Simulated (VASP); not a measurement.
# Ir3Rh (Pm-3m) in VASP: further runs

Ir3Rh is run at these levels: PBEsol, BLYP, LDA; tasks: single point.

All numbers are computed with VASP 6.6.1; they aren't measurements. Logs are shortened: lines on timing, memory, paths and dates and some standing lists are left out, and cuts for length are marked.

## 1. The cell of the first run

Symmetry: Pm-3m, No. 221, cubic system. Conventional cell: a = 3.840 Å, b = 3.840 Å, c = 3.840 Å, α = 90.00°, β = 90.00°, γ = 90.00°. Ir (site symmetry 4/mmm) has 8 Ir at 2.72 Å and 4 Rh at 2.72 Å within 3.6 Å. Within 3.6 Å of Rh (site symmetry m-3m) lie 12 Ir at 2.72 Å.

## 2. Single point, PBEsol

File INCAR:

```
SYSTEM = Ir3Rh
PREC = Accurate
ENCUT = 500
EDIFF = 1E-6
ISMEAR = -1
SIGMA = 0.1
LREAL = .False.
LASPH = .True.
NELM = 120
ALGO = Normal
ISIF = 2
LWAVE = .False.
LCHARG = .False.
GGA = PS
NBANDS = 29
GGA_COMPAT = .False.
```

File KPOINTS:

```
regular mesh
0
Gamma
  7 7 7
  0 0 0
```

File POSCAR:

```
Ir3Rh
1.0
    3.8403400000      0.0000000000      0.0000000000
    0.0000000000      3.8403400000      0.0000000000
    0.0000000000      0.0000000000      3.8403400000
Ir Rh
3 1
Direct
    0.5000000000      0.0000000000      0.5000000000
    0.0000000000      0.5000000000      0.5000000000
    0.5000000000      0.5000000000      0.0000000000
    0.0000000000      0.0000000000      0.0000000000
```

Potentials or basis: VASP PAW PBE potentials, release 64 (Ir, Rh_pv).

Command:

```
cat potpaw_PBE.64/Ir/POTCAR potpaw_PBE.64/Rh_pv/POTCAR > POTCAR
mpirun -np 1 vasp_std > vasp.out
```

OUTCAR:

```text
SYSTEM = Ir3Rh
   PREC = Accurate
   ENCUT = 500
   EDIFF = 1E-6
   ISMEAR = -1
   LREAL = .False.
   LASPH = .True.
   NELM = 120
   ISIF = 2
   GGA = PS

 ion  position               nearest neighbor table
   1  0.500  0.000  0.500-   2 2.72   3 2.72   4 2.72   3 2.72   4 2.72   2 2.72   3 2.72   3 2.72
                             2 2.72   4 2.72   4 2.72   2 2.72
   2  0.000  0.500  0.500-   1 2.72   3 2.72   4 2.72   3 2.72   4 2.72   1 2.72   4 2.72   4 2.72
                             1 2.72   3 2.72   3 2.72   1 2.72
   3  0.500  0.500  0.000-   1 2.72   2 2.72   4 2.72   1 2.72   2 2.72   1 2.72   4 2.72   1 2.72
                             2 2.72   4 2.72   2 2.72   4 2.72
   4  0.000  0.000  0.000-   1 2.72   2 2.72   3 2.72   1 2.72   2 2.72   2 2.72   3 2.72   2 2.72
                             1 2.72   3 2.72   1 2.72   3 2.72

  LATTYP: Found a simple cubic cell.
 ALAT       =     3.8403400000

  Lattice vectors:

 A1 = (   3.8403400000,   0.0000000000,   0.0000000000)
 A2 = (   0.0000000000,   3.8403400000,   0.0000000000)
 A3 = (   0.0000000000,   0.0000000000,   3.8403400000)

Analysis of symmetry for initial positions (statically):
=====================================================================
 Subroutine PRICEL returns:
 Original cell was already a primitive cell.

 Routine SETGRP: Setting up the symmetry group for a
 simple cubic supercell.

 Subroutine GETGRP returns: Found 48 space group operations
 (whereof 48 operations were pure point group operations)
 out of a pool of 48 trial point group operations.

The static configuration has the point symmetry O_h .

Analysis of symmetry for dynamics (positions and initial velocities):
=====================================================================
 Subroutine PRICEL returns:
 Original cell was already a primitive cell.

 Routine SETGRP: Setting up the symmetry group for a
 simple cubic supercell.

 Subroutine GETGRP returns: Found 48 space group operations
 (whereof 48 operations were pure point group operations)
 out of a pool of 48 trial point group operations.

The dynamic configuration has the point symmetry O_h .

 Subroutine INISYM returns: Found 48 space group operations
 (whereof 48 operations are pure point group operations),
 and found     1 'primitive' translations

----------------------------------------------------------------------------------------

                                     Primitive cell

  volume of cell :      56.6381

  direct lattice vectors                    reciprocal lattice vectors
     3.840340000  0.000000000  0.000000000     0.260393611  0.000000000  0.000000000
     0.000000000  3.840340000  0.000000000     0.000000000  0.260393611  0.000000000
     0.000000000  0.000000000  3.840340000     0.000000000  0.000000000  0.260393611

  length of vectors
     3.840340000  3.840340000  3.840340000     0.260393611  0.260393611  0.260393611

  position of ions in fractional coordinates (direct lattice)
     0.500000000  0.000000000  0.500000000
     0.000000000  0.500000000  0.500000000
     0.500000000  0.500000000  0.000000000
     0.000000000  0.000000000  0.000000000

  ion indices of the primitive-cell ions
   primitive index   ion index
                 1           1
                 2           2
                 3           3
                 4           4

----------------------------------------------------------------------------------------

 KPOINTS: regular mesh

Automatic generation of k-mesh.
 Grid dimensions read from file:
 generate k-points for:    7    7    7

 Generating k-lattice:

  Cartesian coordinates                     Fractional coordinates (reciprocal lattice)
     0.037199087  0.000000000  0.000000000     0.142857143  0.000000000  0.000000000
     0.000000000  0.037199087  0.000000000     0.000000000  0.142857143  0.000000000
     0.000000000  0.000000000  0.037199087     0.000000000  0.000000000  0.142857143

  Length of vectors
     0.037199087  0.037199087  0.037199087

  Shift w.r.t. Gamma in fractional coordinates (k-lattice)
     0.000000000  0.000000000  0.000000000

 Subroutine IBZKPT returns following result:
 ===========================================

 Found     20 irreducible k-points:

 Following reciprocal coordinates:
            Coordinates               Weight
  0.000000  0.000000  0.000000      1.000000
  0.142857  0.000000  0.000000      6.000000
  0.285714  0.000000  0.000000      6.000000
  0.428571  0.000000  0.000000      6.000000
  0.142857  0.142857  0.000000     12.000000
  0.285714  0.142857  0.000000     24.000000
[... 12 lines left out ...]
  0.428571  0.428571  0.285714     24.000000
  0.428571  0.428571  0.428571      8.000000
   k-points           NKPTS =     20   k-points in BZ     NKDIM =     20   number of bands    NBANDS=     29
   number of dos      NEDOS =    301   number of ions     NIONS =      4
   total plane-waves  NPLWV =  21952
   dimension x,y,z NGX =    28 NGY =   28 NGZ =   28
   dimension x,y,z NGXF=    56 NGYF=   56 NGZF=   56
   ions per type =               3   1
   NGX,Y,Z   is equivalent  to a cutoff of  12.12, 12.12, 12.12 a.u.
   NGXF,Y,Z  is equivalent  to a cutoff of  24.24, 24.24, 24.24 a.u.
 SYSTEM =  Ir3Rh
   PREC   = accura    normal or accurate (medium, high low for compatibility)
   ISTART =      0    job   : 0-new  1-cont  2-samecut
   ICHARG =      2    charge: 1-file 2-atom 10-const
   ISPIN  =      1    spin polarized calculation?
   LNONCOLLINEAR =      F non collinear calculations
   LSORBIT =      F    spin-orbit coupling
   LASPH  =      T    aspherical Exc in radial PAW
   ENCUT  =  500.0 eV  36.75 Ry    6.06 a.u.   7.00  7.00  7.00*2*pi/ulx,y,z
   NELM   =    120;   NELMIN=  2; NELMDL= -5     # of ELM steps
   EDIFF  = 0.1E-05   stopping-criterion for ELM
   LREAL  =      F    real-space projection
   EDIFFG = 0.1E-04   stopping-criterion for IOM
   NSW    =      0    number of steps for IOM
   IBRION =     -1    ionic relax: 0-MD 1-quasi-New 2-CG
   NFREE  =      0    steps in history (QN), initial steepest desc. (CG)
   ISIF   =      2    stress and relaxation
   ISYM   =      2    0-nonsym 1-usesym 2-fastsym
   POTIM  = 0.5000    time-step for ionic-motion
   TEBEG  =    0.0;   TEEND  =   0.0 temperature during run
   PSTRESS=    0.0 pullay stress
   NELECT =      42.0000    total number of electrons
   NUPDOWN=      -1.0000    fix difference up-down
   EMIN   =  10.00;   EMAX   =-10.00  energy-range for DOS
   EFERMI =   0.00;   METHOD = LEGACY
   ISMEAR =    -1;   SIGMA  =   0.10  broadening in eV -4-tet -1-fermi 0-gaus
   EFERMI_NEDOS =   21; number of points for ismear=-14 and -15
   IALGO  =     38    algorithm
   IMIX   =      4    mixing-type and parameters
     AMIX     =   0.40;   BMIX     =  1.00
     AMIX_MAG =   1.60;   BMIX_MAG =  1.00
  volume/ion in A,a.u.               =      14.16        95.55
  Fermi-wavevector in a.u.,A,eV,Ry     =   1.481795  2.800187 29.874553  2.195718
  Thomas-Fermi vector in A             =   2.595661
   LORBIT       =      0    0 simple, 1 ext, 2 COOP (PROOUT), +10 PAW based schemes
   GGA     = PS    functional components
   LHFCALC =     F    Hartree Fock is set to
   AEXX    =    0.0000 exact exchange contribution
   IVDW    =     0    specifies the selected vdW correction
   LEPSILON=     F    determine dielectric tensor
   LRPA    =     F    only Hartree local field effects (RPA)
 non-spin polarized calculation
  energy-cutoff  :      500.00
  volume of cell :       56.64
 maximum number of plane-waves:      1449
   NGX = 15   NGY = 15   NGZ = 15

 number of electron      42.0000003 magnetization

 Free energy of the ion-electron system (eV)
  ---------------------------------------------------
  ext. energy  EPLUGINS =         0.00000000
  ---------------------------------------------------
  free energy    TOTEN  =       -37.68510601 eV

  energy without entropy =      -37.53274594  energy(sigma->0) =      -37.60892597

 E-fermi :  10.3999     XC(G=0): -14.0861

 val. band max:       10.3946084101   @ k =   0.2857   0.2857   0.0000
 cond. band min:      10.4022748690   @ k =   0.4286   0.1429   0.1429
 fundamental gap:      0.0076664589
 Fermi energy:        10.3999262205

 k-point     1 :       0.0000    0.0000    0.0000
  band No.  band energies     occupation
      1     -36.5360      2.00000
      2     -36.5360      2.00000
      3     -36.5360      2.00000
      4       0.0326      2.00000
      5       2.9220      2.00000
      6       3.0831      2.00000
[... 21 lines left out ...]
     28      20.7251      0.00000
     29      20.7251      0.00000

 k-point     2 :       0.1429    0.0000    0.0000
  band No.  band energies     occupation
      1     -36.5381      2.00000
      2     -36.5364      2.00000
      3     -36.5364      2.00000
      4       0.3246      2.00000
      5       3.1104      2.00000
      6       3.2365      2.00000
[... 21 lines left out ...]
     28      20.1114      0.00000
     29      20.7608      0.00000

 k-point     3 :       0.2857    0.0000    0.0000
  band No.  band energies     occupation
      1     -36.5428      2.00000
      2     -36.5374      2.00000
      3     -36.5374      2.00000
      4       1.1460      2.00000
      5       3.4450      2.00000
      6       3.7360      2.00000
[... 21 lines left out ...]
     28      19.3203      0.00000
     29      20.1098      0.00000

 k-point     4 :       0.4286    0.0000    0.0000
  band No.  band energies     occupation
      1     -36.5466      2.00000
      2     -36.5382      2.00000
      3     -36.5382      2.00000
      4       2.2354      2.00000
      5       3.4506      2.00000
      6       4.3131      2.00000
[... 469 lines left out ...]
     28      17.2236      0.00000
     29      18.0293      0.00000

 k-point    19 :       0.4286    0.4286    0.2857
  band No.  band energies     occupation
      1     -36.5423      2.00000
      2     -36.5413      2.00000
      3     -36.5401      2.00000
      4       2.9815      2.00000
      5       3.2951      2.00000
      6       3.4238      2.00000
[... 21 lines left out ...]
     28      17.6895      0.00000
     29      18.5193      0.00000

 k-point    20 :       0.4286    0.4286    0.4286
  band No.  band energies     occupation
      1     -36.5410      2.00000
      2     -36.5402      2.00000
      3     -36.5402      2.00000
      4       2.7894      2.00000
      5       2.9489      2.00000
      6       2.9489      2.00000
[... 21 lines left out ...]
     28      17.5134      0.00000
     29      17.5134      0.00000

------------------------ aborting loop because EDIFF is reached ----------------------------------------

  FORCE on cell =-STRESS in cart. coord.  units (eV):
  Direction    XX          YY          ZZ          XY          YZ          ZX
  --------------------------------------------------------------------------------------
  -------------------------------------------------------------------------------------
  Total       -1.9050493     -1.9050493     -1.9050493      0.0000000      0.0000000     -0.0000000
  in kB      -53.8899497    -53.8899497    -53.8899497      0.0000000      0.0000000     -0.0000000
  external PRESSURE =     -53.8899497 kB  Pullay stress =       0.0000000 kB

 VOLUME and BASIS-vectors are now :
 -----------------------------------------------------------------------------
  energy-cutoff  :      500.00
  volume of cell :       56.64
      direct lattice vectors                 reciprocal lattice vectors
     3.840340000  0.000000000  0.000000000     0.260393611  0.000000000  0.000000000
     0.000000000  3.840340000  0.000000000     0.000000000  0.260393611  0.000000000
     0.000000000  0.000000000  3.840340000     0.000000000  0.000000000  0.260393611

 POSITION                                       TOTAL-FORCE (eV/Angst)
 -----------------------------------------------------------------------------------
      1.92017      0.00000      1.92017         0.000000      0.000000      0.000000
      0.00000      1.92017      1.92017         0.000000      0.000000      0.000000
      1.92017      1.92017      0.00000         0.000000      0.000000      0.000000
      0.00000      0.00000      0.00000         0.000000      0.000000      0.000000
 -----------------------------------------------------------------------------------
    total drift:                                0.000000      0.000000      0.000000

  FREE ENERGIE OF THE ION-ELECTRON SYSTEM (eV)
  ---------------------------------------------------
  free  energy   TOTEN  =       -37.6851060114 eV

  energy  without entropy=      -37.5327459376  energy(sigma->0) =      -37.60892597
```

Wall time 22 s (1 thread of AMD EPYC 7R43 (Zen 3), shared host); peak memory 0.14 GiB.

What came out:

```
Free energy            : -37.6851 eV
Pressure               : -5.4 GPa
Band gap on the k mesh : zero (bands 21 and 22 overlap by 2.04 eV)
```

Levels at points of the mesh, in eV from the Fermi level:
```
           k point  band 17  band 18  band 19  band 20  band 21  band 22  band 23  band 24  band 25  band 26
(0.00, 0.00, 0.00)     0.71     1.09     1.09     1.09     1.12     1.68     1.68     1.68     2.09     2.09
```

Caveat: the cell stands under tension; the PAW data sets were made with another functional, which shifts forces and pressure a little; spin-orbit coupling is left out, which moves the levels of the heavy elements.

(Continued in part 2 of 2.)
